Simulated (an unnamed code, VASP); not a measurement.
## Cross-check of GaSe between VASP and the unnamed code

One calculation is typed for both programs; each brings its own data sets. How far apart do they land? The structure shown is the end of the unnamed-code relaxation below.

Method: plane waves, with VASP 6.6.1 beside it; PBE, in the unnamed code.

**1. Set-up**

The cell holds 4 atoms: 2 Se and 2 Ga. Its edges and angles: a = 5.344 Å, b = 5.344 Å, c = 29.566 Å, α = 90.0°, β = 90.0°, γ = 138.0°. Vacuum lies along c. The height across the vacuum is the one that the program set for its solve, not the one typed.

**2. The unnamed code: relaxation, PBE**

The unnamed code runs on its default PAW (the set named soft_2) files.

This run makes the geometry at which the two programs are then compared.

input.yaml reads:

```yaml
crystal:
  lattice:
    - [5.79019377, 0.0, 0.0]
    - [-4.52505658, 3.61250699, 0.0]
    - [0.0, 0.0, 19.09573799]
  atoms:
    - { symbol: Se, position: [0.59210865, 0.40789135, 0.42451054] }
    - { symbol: Se, position: [0.1745285, 0.8254715, 0.57548946] }
    - { symbol: Ga, position: [0.0, 0.0, 0.49894568] }
    - { symbol: Ga, position: [0.76663715, 0.23336285, 0.50105432] }
  periodic: [true, true, false]
kpoints:
  mp_grid: { grid: [7, 7, 1] }
scf:
  occupations: { method: fermi_dirac, width: 0.05 }
hamiltonian:
  xc: pbe
  pseudopotentials: { kind: paw }
output:
  forces: true
  stress: true
relax:
  f_tol: 0.02
  max_steps: 50
  cell: {}
```

Launch:

```
dft run input.yaml --threads 4 --pin off --max-ram 8192MiB --backend cpu --events-out ev --progress --plain --runs-dir out
```

Numbers of over 12 decimals in the logs are rounded to 6 here.

The log of the run:

```text
Warning: crystal.periodic: the lattice vector that does not repeat stood 0.000° off the slab's normal, 19.096 Å along it as the deck builds it. The run solves the slab on a vector along the normal, 29.566 Å long, with every atom where it was (on the deck's vector they left 16.21 Å outside them, and the widest stretch free of ions among them is 1.42 Å). A fractional position that the run reports is one of the run's ce [...]
crystal.periodic: the lattice vector that does not repeat stood 0.000° off the slab's normal, 19.096 Å along it as the deck builds it. The run solves the slab on a vector along the normal, 29.566 Å long, with every atom where it was (on the deck's vector they left 16.21 Å outside them, and the widest stretch free of ions among them is 1.42 Å). A fractional position that the run reports is one of the run's cell, which [...]
Engine: dft, x86_64-unknown-linux-gnu
Pseudopotentials: kind: paw
Pseudopotential: Se, paw, valence charge 16, recommended cutoff 420 eV (normal), Se.paw
Pseudopotential: Ga, paw, valence charge 13, recommended cutoff 420 eV (normal), Ga.paw
Functional definition: PBE
  parameter kappa = 0.804
  parameter beta = 0.066725
  exchange = pbe_x(kappa = kappa, mu = beta*pi^2/3)
  correlation = pbe_c(beta = beta)
Crystal: 4 atoms, lattice volume = 618.438 Å³
Basis set: ecut = 420 eV, 12159 PW (Γ), exchange–correlation on 80×80×400 points (8 copies of the dense FFT grid, shifted against one another)
Bands: 35, of which v1, the nominal top of the filled ones, is band 29 counted from 1 (28 counted from 0)
Symmetry: 4 space group operations
Space group: C2/m (ITA 12), of the structure as read, at distance tolerance 8.5e-5 Å
k-points: 16 of 49
Non-local potential: Se, projectors of the file, l = 0: 2, l = 1: 2, l = 2: 3, l = 3: 1
Non-local potential: Ga, projectors of the file, l = 0: 2, l = 1: 2, l = 2: 3, l = 3: 1
PAW form: soft (Blöchl's): semilocal exchange-correlation on the pseudo side does not see the compensation charge
PAW one-centre angular grid: Se, 590 points (default); XC on 64 Gauss nodes
PAW one-centre angular grid: Ga, 590 points (default); XC on 64 Gauss nodes
Initial density: superposition of atomic densities (neutral atoms: chi_scale 0, normalization atom), corrected by the library's trained network
Initial wavefunctions: pseudopotential atomic-orbital guess
Functional: x = pbe(κ = 0.804, μ = 0.219515), c = pbe(β = 0.066725)
SCF iter   1: F=—  HF=-18505.901199 eV  |F-HF|=—  |Δ(HF+E_count)|=         —  Δρ=7.79e-4  dr2=7.46e-3  ethr=1.77e-3  ⟨swp⟩=10.6  Hψ=2872  notcnv=0
[...]
SCF iter   3: F=—  HF=-18506.361692 eV  |F-HF|=—  |Δ(HF+E_count)|=   1.90e-4  Δρ=8.65e-5  dr2=7.12e-5  ethr=2.32e-6  ⟨swp⟩=2.0  Hψ=864  notcnv=0
SCF iter   4: F=—  HF=-18506.361591 eV  |F-HF|=—  |Δ(HF+E_count)|=   1.01e-4  Δρ=4.84e-5  dr2=1.66e-5  ethr=1.23e-7  ⟨swp⟩=3.0  Hψ=1131  notcnv=0
SCF iter   5: F=—  HF=-18506.361590 eV  |F-HF|=—  |Δ(HF+E_count)|=   6.10e-7  Δρ=1.29e-5  dr2=1.79e-6  ethr=2.87e-8  ⟨swp⟩=2.5  Hψ=877  notcnv=0
SCF iter   6: F=-18506.361590 eV  HF=-18506.361590 eV  |F-HF|=1.04e-7  |Δ(HF+E_count)|=   2.73e-7  Δρ=5.85e-6  dr2=2.11e-7  ethr=6.90e-10  ⟨swp⟩=7.0  Hψ=2826  notcnv=0
SCF 4 converged in 6 iterations: F = -18506.361590 eV  dr2 = 2.11e-7
relax step   4: F+E_penalty+E_count = -18506.36159009 eV  Δ(F+E_penalty+E_count) = -3.541e-2 eV  max|allowed force component| = 6.712e-2 eV/Å  Δτ_max = 0.0545 Å  P = -0.222 N/m  Ω = 571.765 Å³  energy of the carried Pulay correction = +1.300e-3 eV  fix = [c, alpha, beta]  reactions: c -0.000 N/m; alpha -0.000, beta +0.000 N/m/rad  (6 SCF iters, dr2 threshold 4.00e-7 eV, accepted)
[...]
relax step   5: F+E_penalty+E_count = -18506.36375421 eV  Δ(F+E_penalty+E_count) = -2.164e-3 eV  max|allowed force component| = 1.862e-2 eV/Å  Δτ_max = 0.0130 Å  P = -0.059 N/m  Ω = 566.592 Å³  energy of the carried Pulay correction = +1.451e-3 eV  fix = [c, alpha, beta]  reactions: c +0.000 N/m; alpha +0.000, beta -0.000 N/m/rad  (5 SCF iters, dr2 threshold 2.82e-7 eV, accepted)
[...]
relax step   6: F+E_penalty+E_count = -18506.36427735 eV  Δ(F+E_penalty+E_count) = -5.231e-4 eV  max|allowed force component| = 3.704e-3 eV/Å  Δτ_max = 0.0060 Å  P = -0.002 N/m  Ω = 564.510 Å³  energy of the carried Pulay correction = +1.511e-3 eV  fix = [c, alpha, beta]  reactions: c +0.000 N/m; alpha +0.000, beta -0.000 N/m/rad  (5 SCF iters, dr2 threshold 3.32e-8 eV, accepted)
[...]
relax step   7: F+E_penalty+E_count = -18506.36283895 eV  Δ(F+E_penalty+E_count) = +1.438e-3 eV  max|allowed force component| = 3.640e-3 eV/Å  Δτ_max = 0.0000 Å  P = -0.003 N/m  Ω = 564.510 Å³  fix = [c, alpha, beta]  reactions: c +0.000 N/m; alpha +0.000, beta -0.000 N/m/rad  stress off target by 1.06e-2 N/m on what of the cell is left free  SCF on the basis re-selected at this cell (its energy is not comparable with the rows above)  (7 SCF iters)
basis re-selected at this cell: Δ(F+E_penalty+E_count) = +1.438e-3 eV, ΔP = -0.001 N/m vs the last step (what re-selecting the basis moved, of the pressure what is left beyond the Pulay correction that the steps carried, after the strain that the cell walked since its last selection, with what the two solves' SCF thresholds leave and, on support functions, any second-order correction that the steps lacked; it is no measure of the basis error at this ecutwfc). The dense FFT grid was sized anew with the basis: this SCF ran on 36×36×200 points, the steps before it on 40×40×200, so part of this shift can come from that change (see relax.cell in the input reference). [rest of the remark cut]
SCF converged after 7 iterations
Free energy (F): -18506.362839 eV
Harris-Foulkes:  -18506.362839 eV  (|F-HF|=1.24e-10)
Internal energy: -18506.362839 eV  (E = F + TS)
E sigma→0 (E₀):  -18506.362839 eV
Entropy (-TS):   -0.000000 eV (-0.000 meV/atom)
Fermi energy:    -4.546176 eV
--- Per-component energies (eV) ---
  E_band       = -1633.976095
  E_kinetic    = 466.069024
  E_local      = -104097.533773  (includes V_loc(G=0)·N_el)
  E_nonlocal   = -342.033947
  E_hartree    = 51517.162178
  E_xc         = -345.188516
  E_vxc        = -310.214441  (∫ρ·V_xc dr)
  E_paw        = -7800.239905  (= ΣΔE_a)
  E_vpaw       = -384.585957  (= ΣTr[D̂ρ^β])
  E_aug_tail   = -0.001387  (compensation charges beyond the density's cutoff)
  E_ewald      = 42095.403486
  E_smearing   = -0.000000  (= −TS)
  E_closure    = -0.000000  (closes the sum)
  Σ components = -18506.362839   (vs F -18506.362839, Δ=0.00e0)
--- Forces (eV/Å), atoms counted from 1 ---
  atom   1  Se     0.00015823    -0.00005541    -0.00189871
  atom   2  Se    -0.00015823     0.00005541     0.00189871
  atom   3  Ga    -0.00030657     0.00010736    -0.00363958
  atom   4  Ga     0.00030657    -0.00010736     0.00363958
  max |Σ_I F_I| component: 4.34e-19 eV/Å
--- 2D stress c σ (N/m, compression-positive) ---
        0.002869      -0.004704      -0.000000
       -0.004704      -0.008915      -0.000000
       -0.000000      -0.000000      -0.000000
  P = ½ c Tr σ = -0.0030 N/m
--- Relaxed structure (6 steps of the walk, 6 accepted, 1 SCFs on fresh bases) ---
  F+E_penalty+E_count = -18506.36283895 eV   max|allowed force component| = 3.640e-3 eV/Å   (the final SCF, on the basis selected at the relaxed cell)
  cell:  # Å, volume = 564.5103 Å³
    - [5.341542, 0.156580, 0]
    - [-4.076743, 3.454961, 0]
    - [0, 0, 29.566108]
  atoms:
    - { symbol: Se, position: [0.595645, 0.404355, 0.268492] }
    - { symbol: Se, position: [0.170993, 0.829007, 0.377374] }
    - { symbol: Ga, position: [0.00311288, -0.00311288, 0.312979] }
    - { symbol: Ga, position: [0.763524, 0.236476, 0.332886] }
```

Elapsed: 38 s, on 4 threads of Intel Xeon Platinum 8488C (Sapphire Rapids), shared host; peak memory 1.3 GiB.

Reading the cycles: dr2 is the Hartree energy of the density residual (eV), the measure of convergence; HF is the Harris–Foulkes estimate of the energy, which meets the free energy F at convergence.

**3. VASP: single point, PBE**

The same cell, functional, mesh and smearing now go to VASP, with its own data sets.

Lines of VASP's logs that name or quote its potential files are left out.

INCAR reads:

```
SYSTEM = GaSe
PREC = Accurate
ENCUT = 400
EDIFF = 1E-06
NELM = 120
ISMEAR = -1
SIGMA = 0.05
LREAL = .FALSE.
ALGO = Normal
GGA = PE
NBANDS = 25
LORBIT = 11
LWAVE = .FALSE.
LCHARG = .FALSE.
ISIF = 2
LDIPOL = .TRUE.
IDIPOL = 3
DIPOL = 0.5 0.5 0.323
LVHAR = .TRUE.
LASPH = .TRUE.
GGA_COMPAT = .FALSE.
EFERMI = MIDGAP
NELMDL = -8
KPAR = 2
```

POSCAR reads:

```
GaSe
1.0
    5.3415415855      0.1565804923      0.0000000000
   -4.0767426293      3.4549607081      0.0000000000
    0.0000000000      0.0000000000     29.5661077967
Se Ga
2 2
Direct
    0.5956445942      0.4043554058      0.2684915347
    0.1709925558      0.8290074442      0.3773742696
    0.0031128850      0.9968871150      0.3129794255
    0.7635242650      0.2364757350      0.3328863787
```

KPOINTS reads:

```
Automatic mesh
0
Gamma
7 7 1
0 0 0
```

The projector-augmented-wave data sets are Se and Ga_d (PBE family, release 64).

Launch:

```
mpirun -np 2 vasp_std
```

The log of the run:

```text
[banner, memory and clock lines left out]
running    2 mpi-ranks, on    1 nodes
 distrk:  each k-point on    1 cores,    2 groups
 distr:  one band on    1 cores,    1 groups

 POSCAR found type information on POSCAR SeGa
 POSCAR found :  2 types and       4 ions
 LDA part: xc-table for (Slater+PW92), standard interpolation
 POSCAR, INCAR and KPOINTS ok, starting setup
 FFT: planning ... GRIDC
 FFT: planning ... GRID_SOFT
 FFT: planning ... GRID
 WAVECAR not read
 entering main loop
       N       E                     dE             d eps       ncg     rms          rms(c)
DAV:   1     0.208885010086E+03    0.20889E+03   -0.13712E+04  1000   0.966E+02
DAV:   2     0.120379717642E+02   -0.19685E+03   -0.19296E+03  1004   0.220E+02
DAV:   3    -0.143165209626E+02   -0.26354E+02   -0.26205E+02  1126   0.832E+01
DAV:   4    -0.152905324082E+02   -0.97401E+00   -0.97181E+00  1168   0.171E+01
DAV:   5    -0.153046513924E+02   -0.14119E-01   -0.14109E-01  1112   0.210E+00
DAV:   6    -0.153052681881E+02   -0.61680E-03   -0.61676E-03  1216   0.417E-01
DAV:   7    -0.153052736105E+02   -0.54225E-05   -0.54224E-05  1168   0.370E-02
DAV:   8    -0.153052737815E+02   -0.17102E-06   -0.17078E-06   840   0.714E-03    0.499E+00
DAV:   9    -0.150183713886E+02    0.28690E+00   -0.55096E-01  1206   0.123E+01    0.307E+00
DAV:  10    -0.149677211754E+02    0.50650E-01   -0.36671E-01  1048   0.367E+00    0.601E-01
DAV:  11    -0.149669013229E+02    0.81985E-03   -0.49741E-02  1048   0.268E+00    0.293E-01
DAV:  12    -0.149672558462E+02   -0.35452E-03   -0.61997E-03  1024   0.843E-01    0.118E-01
DAV:  13    -0.149673121348E+02   -0.56289E-04   -0.77451E-04  1104   0.207E-01    0.552E-02
DAV:  14    -0.149672137435E+02    0.98391E-04   -0.61327E-04  1014   0.106E-01    0.211E-02
[...]
DAV:  19    -0.149677881279E+02   -0.50376E-04   -0.50888E-06   875   0.930E-03    0.196E-03
DAV:  20    -0.149678346351E+02   -0.46507E-04   -0.19806E-06   754   0.946E-03    0.184E-03
DAV:  21    -0.149678518975E+02   -0.17262E-04   -0.42892E-07   784   0.326E-03    0.843E-04
DAV:  22    -0.149678596976E+02   -0.78001E-05   -0.19576E-07   742   0.246E-03    0.447E-04
DAV:  23    -0.149678637624E+02   -0.40648E-05   -0.93468E-08   752   0.136E-03    0.263E-04
DAV:  24    -0.149678664514E+02   -0.26890E-05   -0.39558E-08   700   0.770E-04    0.174E-04
DAV:  25    -0.149678676038E+02   -0.11524E-05   -0.13685E-08   712   0.629E-04    0.812E-05
DAV:  26    -0.149678682791E+02   -0.67537E-06   -0.92855E-09   660   0.467E-04
   1 F= -.14967868E+02 E0= -.14967868E+02  d E =-.187257E-07
```

From OUTCAR (step 3):

```text
ion  position               nearest neighbor table
   1  0.596  0.404  0.268-   3 2.50   3 2.50   4 2.54
   2  0.171  0.829  0.377-   4 2.50   4 2.50   3 2.54
   3  0.003  0.997  0.313-   4 2.46   1 2.50   1 2.50   2 2.54
   4  0.764  0.236  0.333-   3 2.46   2 2.50   2 2.50   1 2.54

  LATTYP: Found a base centered orthorhombic cell.
 ALAT       =     3.8266102809
 B/A-ratio  =     2.6078296473
 C/A-ratio  =     7.7264486390

 Subroutine GETGRP returns: Found  4 space group operations
 (whereof  2 operations were pure point group operations)

The static configuration has the point symmetry C_1h.
 The point group associated with its full space group is C_2h.

 Found     16 irreducible k-points:

   k-points           NKPTS =     16   k-points in BZ     NKDIM =     16   number of bands    NBANDS=     25

   dimension x,y,z NGX =    36 NGY =   36 NGZ =  196
   dimension x,y,z NGXF=    72 NGYF=   72 NGZF=  392

   ENCUT  =  400.0 eV  29.40 Ry    5.42 a.u.   8.71  8.71 48.21*2*pi/ulx,y,z

   NELECT =      38.0000    total number of electrons

 k-points in reciprocal lattice and weights: Automatic mesh
   0.00000000  0.00000000  0.00000000       0.020
   0.14285714  0.00000000  0.00000000       0.082
   0.28571429  0.00000000  0.00000000       0.082
   0.42857143  0.00000000  0.00000000       0.082
   0.14285714  0.14285714  0.00000000       0.041
   0.28571429  0.14285714  0.00000000       0.082
   0.42857143  0.14285714  0.00000000       0.082
  -0.42857143  0.14285714  0.00000000       0.082
  -0.28571429  0.14285714  0.00000000       0.082
[...]
0.42857143  0.42857143  0.00000000       0.041
  -0.42857143  0.42857143  0.00000000       0.041

 dipolmoment           0.000000      0.000000      0.000003 electrons x Angstroem

 average (electrostatic) potential at core
       1 -61.7108       2 -61.7108       3 -73.9681       4 -73.9681

 E-fermi :  -3.1001

 k-point     1 :       0.0000    0.0000    0.0000
  band No.  band energies     occupation
    ...
     15      -7.0167      2.00000
     16      -5.7857      2.00000
     17      -5.3476      2.00000
     18      -5.1764      2.00000
     19      -4.8650      2.00000
     20      -2.2703      0.00000
     21      -1.8245      0.00000
     22      -0.3216      0.00000
     23       0.5686      0.00000
     24       1.0189      0.00000
    ...

 k-point     2 :       0.1429    0.0000    0.0000
  band No.  band energies     occupation
    ...
     15      -6.8394      2.00000
     16      -6.4206      2.00000
     17      -5.5700      2.00000
     18      -5.3170      2.00000
     19      -5.1364      2.00000
     20      -1.7124      0.00000
     21      -1.3173      0.00000
     22      -0.3461      0.00000
     23       0.4325      0.00000
     24       1.1127      0.00000
    ...

 k-point     3 :       0.2857    0.0000    0.0000
  band No.  band energies     occupation
    ...
     15      -7.1235      2.00000
     16      -6.4604      2.00000
     17      -6.0271      2.00000
     18      -5.4834      2.00000
     19      -5.2998      2.00000
     20      -1.5130      0.00000
     21      -1.2193      0.00000
     22      -0.0997      0.00000
     23       0.8627      0.00000
     24       1.3508      0.00000
    ...

  Total       -0.0334370     -0.0416284     -0.0256131     -0.0032697     -0.0003599      0.0010276
  in kB       -0.0948999     -0.1181485     -0.0726943     -0.0092801     -0.0010215      0.0029164
  external PRESSURE =      -0.0952476 kB  Pullay stress =       0.0000000 kB

  energy-cutoff  :      400.00
  volume of cell :      564.51
      direct lattice vectors                 reciprocal lattice vectors
     5.341541585  0.156580492  0.000000000     0.180952848  0.213518546  0.000000000
    -4.076742629  3.454960708  0.000000000    -0.008200871  0.279762128  0.000000000
     0.000000000  0.000000000 29.566107797     0.000000000  0.000000000  0.033822511

 POSITION                                       TOTAL-FORCE (eV/Angst)
 -----------------------------------------------------------------------------------
      1.53321      1.49030      7.93825         0.003018     -0.001057     -0.030536
     -2.46629      2.89096     11.15749        -0.003018      0.001057      0.030536
     -4.04742      3.44469      9.25358        -0.018402      0.006444      0.000092
      3.11435      0.93657      9.84215         0.018402     -0.006444     -0.000092
 -----------------------------------------------------------------------------------
    total drift:                                0.000050     -0.000015      0.000210

  FREE ENERGIE OF THE ION-ELECTRON SYSTEM (eV)
  ---------------------------------------------------
  free  energy   TOTEN  =       -14.9678682791 eV

  energy  without entropy=      -14.9678682604  energy(sigma->0) =      -14.96786827

 vacuum level on the upper side and lower side of the slab         1.449         1.449

 total charge
# of ion       s       p       d       tot
------------------------------------------
    1        1.469   2.343   0.026   3.838
    2        1.469   2.343   0.026   3.838
    3        0.901   0.691   9.991  11.583
    4        0.901   0.691   9.991  11.583
--------------------------------------------------
tot          4.740   6.068  20.034  30.842

[... 3 further parts left out ...]
```

**4. Side by side**

Known differences besides the potentials themselves: the unnamed code cuts the interaction across the vacuum, VASP repeats the sheet with a dipole correction (LDIPOL); the data sets hold 58 valence electrons in the unnamed code (on its default PAW (the set named soft_2) files) and 38 in VASP; the cutoff is 420 eV in the unnamed code and 400 eV in VASP. Total energies have different zeros and are not compared.

The two programs side by side:

| quantity | unnamed code | VASP | difference |
| --- | --- | --- | --- |
| gap on the k mesh (eV) | 1.653 | 1.640 | +0.013 |

The largest component of a force difference here is 29 meV/Å. A gap on the mesh is an upper bound, since the band edges may lie between its points. Where the cell holds vacuum, a pressure given here is an average over it and none of the material.

**5. Outcome**

```
r.m.s. force difference (single point, PBE) : 14 meV/Å
```

What this shows: The r.m.s. force difference is 14 meV/Å (single point, PBE), beyond the 12 meV/Å picked in this series as the mark of a large difference. The data sets hold unlike numbers of valence electrons (58 in the unnamed code and 38 in VASP), so part of the differences may come from the potentials. What causes the difference of the single point, PBE pair stays open here. How closely two codes agree says nothing of how well the functional describes the real material.

[Lines on the potential files, build, host, timing and source positions are cut from VASP's logs without a mark.]

[Logs are printed without paths, hosts, clocks, repeated set-up lines and the standing remarks that a program may print on its own settings, such as how far it seeks lower states.]

[Hosts, paths, dates, database ids (printed as entryN), source tags and the programs' standing remarks are cut or masked in the printed files.]

[VASP runs that did not converge can be left out without a line of their own.]
